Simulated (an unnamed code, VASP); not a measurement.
SiAu3 in VASP and in the unnamed code

The input INCAR:

```
ALGO = Normal ; EDIFF = 1E-7
ENCUT = 520 ; GGA = PE
ISIF = 2 ; ISMEAR = -1
LASPH = T ; LCHARG = F
LREAL = F ; LWAVE = F
NBANDS = 26 ; NELM = 80
PREC = Accurate ; SIGMA = 0.05
```

The input KPOINTS:

```
k-points
0
Gamma
  7 7 7
```

Contents of POSCAR:

```
SiAu3
1.0
    0.0000000000      3.2857340000      3.2857340000
    3.2857340000      0.0000000000      3.2857340000
    3.2857340000      3.2857340000      0.0000000000
Au Si
3 1
Direct
    0.5166880000      0.4895830000      0.4959030000
    0.7426980000      0.7636060000      0.7530580000
    0.2601900000      0.2449690000      0.2414040000
    0.0028650000      0.0177680000     -0.0143620000
```

input.yaml

```yaml
crystal:
  lattice:
    - [0.0, 3.285734, 3.285734]
    - [3.285734, 0.0, 3.285734]
    - [3.285734, 3.285734, 0.0]
  atoms:
    - { symbol: Au, position: [0.516688, 0.489583, 0.495903] }
    - { symbol: Au, position: [0.742698, 0.763606, 0.753058] }
    - { symbol: Au, position: [0.26019, 0.244969, 0.241404] }
    - { symbol: Si, position: [0.002865, 0.017768, -0.014362] }
hamiltonian:
  xc: pbe
  pseudopotentials: { kind: paw }
kpoints:
  mp_grid: { grid: [7, 7, 7] }
scf:
  occupations: { method: fermi_dirac, width: 0.05 }
output:
  forces: true
  stress: true
  eigenvalues: true
```

Change from the starting cell: atoms moved at random, drawn with an rms of 0.05 Å.

Alike in both runs: task single point; functional PBE; k mesh 7 × 7 × 7; occupations fermi-dirac, width 0.05 eV; no spin polarisation.

|  | VASP | unnamed code |
| --- | --- | --- |
| version | VASP 6.6.1 | unnamed code |
| potentials or method | VASP PAW PBE potentials, release 64 (Au, Si) | unnamed-code PAW |
| plane-wave cutoff (eV) | 520 | 420 |
| valence electrons in the cell | 37 | 61 |

The unnamed code gave:

```
gap on the k mesh at the Fermi level (eV)       : none
pressure (GPa)                                  : -0.7
largest component of the traceless stress (GPa) : 1.24
rms of the force components (eV/Å)              : 0.185
```

Q: What did VASP give for the same quantities?

A: gap on the k mesh at the Fermi level (eV): none; pressure (GPa): -0.9; largest component of the traceless stress (GPa): 1.22; rms of the force components (eV/Å): 0.183.

Atom by atom the forces differ by 0.002 eV/Å (rms over components). A gap of «none» marks a metal or a gap that the smearing closes. The two sets of potentials don't hold the same shells in valence.

The runs have no spin-orbit coupling, so splittings on Au are missing.

Cost of the runs:

- unnamed code: 16 s of wall time on 2 threads of an Intel Xeon Platinum 8259CL (Skylake/Cascade Lake), started by `dft run input.yaml --threads 2 --pin off --max-ram 5120MiB --backend cpu --events-out ev --progress --plain --runs-dir out`.

Each run was timed once on a host shared with other jobs, which can slow it. A run may also have computed things that aren't shown. The unnamed code was a development build.
